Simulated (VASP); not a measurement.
# PIr2: pressure against volume scale, fitted and tested on a withheld row

The database entry behind the starting cell differs from later determinations by our own check (0.1 to 0.3 % short, probably kX units), so it need not match the best structure at ambient conditions.

System: PIr2, 1 P and 2 Ir in the cell, space group Fm-3m. From the study “A VASP study of PIr2 (r2SCAN + rVV10): structure first, properties next”.

Method: r2SCAN with rVV10; plane waves and PAW (P, Ir) (VASP 6.6.1). Settings shared by all rows: PAW datasets (P, Ir), PAW release PBE 64, 7×7×7 k-mesh, ENCUT 400 eV, ISMEAR 0, SIGMA 0.05 eV. Spin-orbit coupling is left out, and with elements this heavy it would split and shift bands near the Fermi level. The k-sampling is coarse for a metal, so the Fermi level, pressures and the shape of the cell carry errors. With an odd electron count and no spin the cell is a metal by construction. Modes at Γ alone can't show that the crystal is stable at other wave vectors. No search among competing phases was made, and a listed structure need not be the one stable at ambient conditions. All values are for a static lattice at zero temperature.

The table, with one value held back:

| volume scale | pressure (GPa) |
| --- | --- |
| 0.94 | 22.19 |
| 0.96 | 13.90 |
| 0.98 | 6.54 |
| 1 | 0.00 |
| 1.02 | -5.79 |
| 1.04 | ? |
| 1.06 | -15.47 |

Q: What pressure should the row at volume scale = 1.04 hold? Fit a suitable law to the other rows.

**Law.** The bulk modulus is B = −dP/d ln V, and it changes with volume, so the pressure is fitted as a parabola in u = ln(V/1). In symbols, P = c0 + c1 u + c2 u², with pressure in GPa.

**Fit.** Least squares on 6 rows gives c0 = -0.0083733, c1 = -310.156 and c2 = 775.639.

| volume scale | u | computed | fit | computed − fit |
| --- | --- | --- | --- | --- |
| 0.94 | -0.061875 | 22.19 | 22.152 | 0.038 |
| 0.96 | -0.040822 | 13.90 | 13.945 | -0.045 |
| 0.98 | -0.020203 | 6.54 | 6.574 | -0.034 |
| 1 | 0 | 0.00 | -0.008 | 0.008 |
| 1.02 | 0.019803 | -5.79 | -5.846 | 0.056 |
| 1.06 | 0.058269 | -15.47 | -15.447 | -0.023 |

At V = 1, where u = 0, the slope gives B = −dP/d ln V = 310 GPa. The fit crosses zero pressure at u = -2.7e-5, V = 1.

**Prediction.** At volume scale = 1.04, u = 0.039221, so the law predicts -10.980 GPa. The computed value is -10.92 GPa, 0.060 above the prediction (0.5 % of it). The row lies between fitted rows, so this is an interpolation. The miss is 1.6 times the rms residual of the fit, 0.037.

Measured cost of this study's runs, whether or not they are used above (VASP, SCF, r2SCAN+rVV10, PIr2, 3 atoms, k-mesh 7×7×7, cutoff 400 eV): 7 runs, 59 to 66 s each, on 2 MPI ranks of AMD EPYC 7R43 (Zen 3), shared host.

[Hosts, paths, dates, database ids (printed as entryN), source tags and the programs' standing remarks are cut or masked in the printed files.]

[A measured line is paired with the nearest computed mode of its activity, which favours agreement.]

[In band tables of VASP the shares of atoms and orbitals are scaled to a sum of 1 inside the atoms' spheres.]
